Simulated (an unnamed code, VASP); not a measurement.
# Cross-check of BP between VASP and the unnamed code

Aim: how closely do two programs agree when they are given the same cell, functional and k mesh? The cell is taken from a series of runs on this material, whose earlier steps may have relaxed, scaled, displaced or heated it; both programs get it as it stands.

Program: the unnamed code. Level of theory: plane waves, with VASP 6.6.1 beside it; PBE. Results are calculated unless marked as measured.

### Step 1. Set-up

Symmetry: I-4m2, No. 119, tetragonal system. The conventional cell has a = 3.313 Å, b = 3.313 Å, c = 4.490 Å, α = 90.00°, β = 90.00°, γ = 90.00°. Nearest to B lie 4 P at 2.00 Å. Nearest to P lie 4 B at 2.00 Å. Farther neighbours are not listed.

### Step 2. The unnamed code: zone-centre phonons, PBE, pair 1

The unnamed code runs on its PAW soft_1 files.

Second derivatives magnify differences that forces hide, and they need a tight electronic threshold.

Contents of input.yaml:

```yaml
crystal:
  lattice:
    - [0.0, 2.3423286312, 2.2447598232]
    - [2.3423286312, 0.0, 2.2447598232]
    - [2.3423286312, 2.3423286312, 0.0]
  atoms:
    - { symbol: B, position: [0.0, 0.0, 0.0] }
    - { symbol: P, position: [0.75, 0.75, 0.75] }
kpoints:
  mp_grid: { grid: [12, 12, 12] }
hamiltonian:
  xc: pbe
  pseudopotentials: { kind: paw, paw: { folder: soft_1 } }
scf:
  occupations: { method: fixed }
output:
  eigenvalues: true
phonons:
  method: dfpt
  dielectric: true
  rigid_motions: translations
```

Command:

```console
$ dft run input.yaml --threads 4 --pin off --max-ram 10240MiB --backend cpu --events-out ev --progress --plain --runs-dir out
```

Numbers of over 12 decimals in the logs are rounded to 6 here.

Output:

```text
Engine: dft, aarch64-unknown-linux-gnu
Pseudopotentials: kind: paw
Pseudopotential: B, paw, valence charge 3, recommended cutoff 420 eV (normal), soft_1/B.paw
Pseudopotential: P, paw, valence charge 5, recommended cutoff 420 eV (normal), soft_1/P.paw
Functional definition: PBE
  parameter kappa = 0.804
  parameter beta = 0.066725
  exchange = pbe_x(kappa = kappa, mu = beta*pi^2/3)
  correlation = pbe_c(beta = beta)
Crystal: 2 atoms, lattice volume = 24.632 Å³
Basis set: ecut = 420 eV, 515 PW (Γ), exchange–correlation on 48×48×48 points (8 copies of the dense FFT grid, shifted against one another)
Bands: 8, of which v1, the nominal top of the filled ones, is band 4 counted from 1 (3 counted from 0)
Symmetry: 8 space group operations
k-points: 868 of 1728 (irreducible under 1 space group operation, time reversal used)
Non-local potential: B, projectors of the file, l = 0: 2, l = 1: 2, l = 2: 1
Non-local potential: P, projectors of the file, l = 0: 2, l = 1: 2, l = 2: 1
PAW form: soft (Blöchl's): semilocal exchange-correlation on the pseudo side does not see the compensation charge
PAW one-centre angular grid: B, 110 points (default); XC on 64 Gauss nodes
PAW one-centre angular grid: P, 110 points (default); XC on 64 Gauss nodes
Initial density: superposition of atomic densities (chi_scale 0.1, normalization cell, long waves kept (reshape's long-wave potential 0.00 eV rms))
Initial wavefunctions: pseudopotential atomic-orbital guess
Functional: x = pbe(κ = 0.804, μ = 0.219515), c = pbe(β = 0.066725)
SCF iter   1: F=—  HF=-913.003815 eV  |F-HF|=—  |Δ(HF+E_count)|=         —  Δρ=8.33e-2  dr2=1.93e0  ethr=3.10e-3  ⟨swp⟩=5.1  Hψ=50513  notcnv=0  defer=1685
preconditioner: auto → none  [insulator: Δε(μ)=1.290 eV  Ē_g=12.493 eV  n_scr=0 (ndim 8)  ℏωp=21.2 eV  f_vac=0.000  ε∞_Penn≈3.9]
SCF iter   2: F=—  HF=-912.440117 eV  |F-HF|=—  |Δ(HF+E_count)|=   5.64e-1  Δρ=2.91e-2  dr2=1.61e-1  ethr=3.10e-3  ⟨swp⟩=2.3  Hψ=19196  notcnv=0  defer=1547
SCF iter   3: F=—  HF=-912.404045 eV  |F-HF|=—  |Δ(HF+E_count)|=   3.61e-2  Δρ=1.19e-2  dr2=2.26e-2  ethr=2.01e-3  ⟨swp⟩=3.0  Hψ=11937  notcnv=0  defer=1709
SCF iter   4: F=—  HF=-912.400828 eV  |F-HF|=—  |Δ(HF+E_count)|=   3.22e-3  Δρ=1.43e-3  dr2=2.48e-4  ethr=2.82e-4  ⟨swp⟩=2.6  Hψ=10033  notcnv=0  defer=1733
SCF iter   5: F=—  HF=-912.400911 eV  |F-HF|=—  |Δ(HF+E_count)|=   8.29e-5  Δρ=1.39e-4  dr2=2.75e-6  ethr=3.10e-6  ⟨swp⟩=2.5  Hψ=11997  notcnv=0  defer=1733
SCF iter   6: F=—  HF=-912.400913 eV  |F-HF|=—  |Δ(HF+E_count)|=   1.84e-6  Δρ=1.43e-5  dr2=7.44e-8  ethr=3.44e-8  ⟨swp⟩=2.3  Hψ=10034  notcnv=0  defer=1670
SCF iter   7: F=—  HF=-912.400913 eV  |F-HF|=—  |Δ(HF+E_count)|=   3.84e-8  Δρ=1.70e-6  dr2=5.98e-10  ethr=9.30e-10  ⟨swp⟩=2.7  Hψ=10642  notcnv=0  defer=1563
SCF iter   8: F=-912.400913 eV  HF=-912.400913 eV  |F-HF|=1.36e-12  |Δ(HF+E_count)|=  2.84e-10  Δρ=1.07e-7  dr2=3.42e-12  ethr=1.25e-12  ⟨swp⟩=9.8  Hψ=52482  notcnv=0
SCF 1 converged in 8 iterations: F = -912.400913 eV  dr2 = 3.42e-12
  greatest PAW one-centre occupation: 0.764 electrons in one spin orbital (limit 2), on the P atom at site 1 (counted from 0), in its partial waves of l = 0
NSCF: frozen V_eff on 9 k-points
DFPT response loops at Γ: preconditioner auto → none (the input reference at scf.mixing.eps_inf says where Resta's filter doesn't serve); β = 0.50; Broyden in place of MSR1
── the response to a field inside a basis, on 12×12×12 k-points: an SCF that follows is theirs, and a resumed run solves both again ──
Bands: 5, of which v1, the nominal top of the filled ones, is band 4 counted from 1 (3 counted from 0)
k-points: 468 of 1728 (irreducible under 2 space group operations, time reversal used)
Initial density: handed on by an earlier stage of this run
Initial wavefunctions: pseudopotential atomic-orbital guess (no wavefunctions were taken with the density)
Eigensolver: Dense (468 Hₖ)
SCF iter   1: F=—  HF=-912.400967 eV  |F-HF|=—  |Δ(HF+E_count)|=         —  Δρ=9.74e-5  dr2=2.95e-7  ethr=1.00e-1
preconditioner: auto → none  [insulator: Δε(μ)=0.909 eV  Ē_g=9.629 eV  n_scr=0 (ndim 8)  ℏωp=21.2 eV  f_vac=0.000  ε∞_Penn≈5.8]
SCF iter   2: F=-912.400968 eV  HF=-912.400968 eV  |F-HF|=3.86e-7  |Δ(HF+E_count)|=   1.12e-6  Δρ=5.00e-5  dr2=8.12e-8  ethr=3.69e-9
SCF 1 converged in 2 iterations: F = -912.400968 eV  dr2 = 8.12e-8
DFPT response loops at Γ: mixed as the last ones told, above
SCF converged after 8 iterations
Free energy (F): -912.400913 eV
Harris-Foulkes:  -912.400913 eV  (|F-HF|=1.36e-12)
Internal energy: -912.400913 eV  (E = F + TS)
E sigma→0 (E₀):  -912.400913 eV
Fermi energy:    8.797472 eV
--- Per-component energies (eV) ---
  E_band       = 18.030356
  E_kinetic    = 118.032571
  E_local      = -65.296105  (includes V_loc(G=0)·N_el)
  E_nonlocal   = 39.714710
  E_hartree    = 17.780346
  E_xc         = -105.914242
  E_vxc        = -99.901977  (∫ρ·V_xc dr)
  E_paw        = -636.145065  (= ΣΔE_a)
  E_vpaw       = -10.079528  (= ΣTr[D̂ρ^β])
  E_aug_tail   = 0.000005  (compensation charges beyond the density's cutoff)
  E_ewald      = -280.573134
  E_smearing   = -0.000000  (= −TS)
  E_closure    = 0.000000  (closes the sum)
  Σ components = -912.400913   (vs F -912.400913, Δ=0.00e0)
--- Band table (eV; the first three rows and the last of 868) ---
  k-point 0: bands = ["-6.4536", "8.4111", "8.4111", "8.7975", "11.7165", "11.9624", "11.9624", "15.0934"]
  k-point 1: bands = ["-6.3337", "7.5829", "8.1990", "8.5008", "11.9683", "12.2341", "12.3009", "15.5003"]
  k-point 2: bands = ["-5.9773", "5.7896", "7.7426", "8.0744", "12.2401", "12.7781", "12.8118", "16.5324"]
  k-point 867: bands = ["-3.3239", "-0.1179", "6.5994", "7.0988", "11.8617", "13.0250", "13.5551", "18.4924"]
--- Phonons (Γ-DFPT): 4 representative perturbations + reference, on 868 of 1728 k-points (Σ response iterations 12) ---
  k mesh reduced under 1 symmetry operation, with k and −k counted as one. Each operation leaves every solved perturbation unchanged. A smaller set is not considered because the run solves the response to a homogeneous field
  ASR residual: 6.864e-5 → 0.000e0 eV/Å²; symmetrization residual: 3.516e-7 eV/Å²
  ASR residual per site (eV/Å²): 6.86e-5 3.52e-5
  Γ frequencies (cm⁻¹): 0.00 0.00 0.00 758.64 758.64 766.34
  ε∞ (high-frequency dielectric tensor):
        9.453450    -0.000000    -0.000000
       -0.000000     9.453450    -0.000000
       -0.000000    -0.000000     8.796689
  ε⁰ (static dielectric tensor: ions relaxed, cell fixed):
        9.497613    -0.000000    -0.000000
       -0.000000     9.497613    -0.000000
       -0.000000    -0.000000     8.857577
  ε⁰ − ε∞ (ionic part):
        0.044163    -0.000000     0.000000
       -0.000000     0.044163     0.000000
        0.000000     0.000000     0.060888
  softest optical mode at Γ: 758.64 cm⁻¹; the repairs (sum rule, projections) moved no ω² at Γ by more than (1.33 cm⁻¹)²
  Born effective charges Z* (e; rows j = field, columns β = displacement):
    site 0:
        -0.31931    0.00000    0.00000
         0.00000   -0.31931   -0.00000
        -0.00000   -0.00000   -0.37873
    site 1:
         0.31931   -0.00000   -0.00000
        -0.00000    0.31931    0.00000
         0.00000    0.00000    0.37873
  Z* charge neutrality: 7.953e-5 e pre-enforcement
  solved inside a basis spanned on kpoints, on 12×12×12 k-points, its susceptibility summed on 16×16×16: ε∞ is read to err by 2.6e-2, Z* by 5.4e-3 e (field_mesh: kpoints solves on kpoints); Z* is corrected for what the basis lacks
  optical modes at Γ without the LO–TO term, one row a degenerate level:
      ω (cm⁻¹)  modes    IR ((D/Å)²/amu)
        758.64      2             0.5871
        766.34      1             0.4130
  optical modes at Γ + LO–TO along q̂ = [1.0000, 0.0000, 0.0000]:
      ω (cm⁻¹)  modes    IR ((D/Å)²/amu)
        758.64      1             0.2935
        760.41      1             0.2935
        766.34      1             0.4130
  optical modes at Γ + LO–TO along q̂ = [0.0000, 1.0000, 0.0000]:
      ω (cm⁻¹)  modes    IR ((D/Å)²/amu)
        758.64      1             0.2935
        760.41      1             0.2935
        766.34      1             0.4130
  optical modes at Γ + LO–TO along q̂ = [0.0000, 0.0000, 1.0000]:
      ω (cm⁻¹)  modes    IR ((D/Å)²/amu)
        758.64      2             0.5871
        768.98      1             0.4130
```

Wall time 32 s (4 threads of Arm Neoverse V2, shared host); peak memory 1 GiB.

Reading the cycles: dr2 is the Hartree energy of the density residual (eV), the measure of convergence; HF is the Harris–Foulkes estimate of the energy, which meets the free energy F at convergence.

(Continued in part 2 of 3.)

[Lines on the potential files, build, host, timing and source positions are cut from VASP's logs without a mark.]

[Logs are printed without paths, hosts, clocks, repeated set-up lines and the standing remarks that a program may print on its own settings, such as how far it seeks lower states.]

[Hosts, paths, dates, database ids (printed as entryN), source tags and the programs' standing remarks are cut or masked in the printed files.]

[VASP runs that did not converge can be left out without a line of their own.]
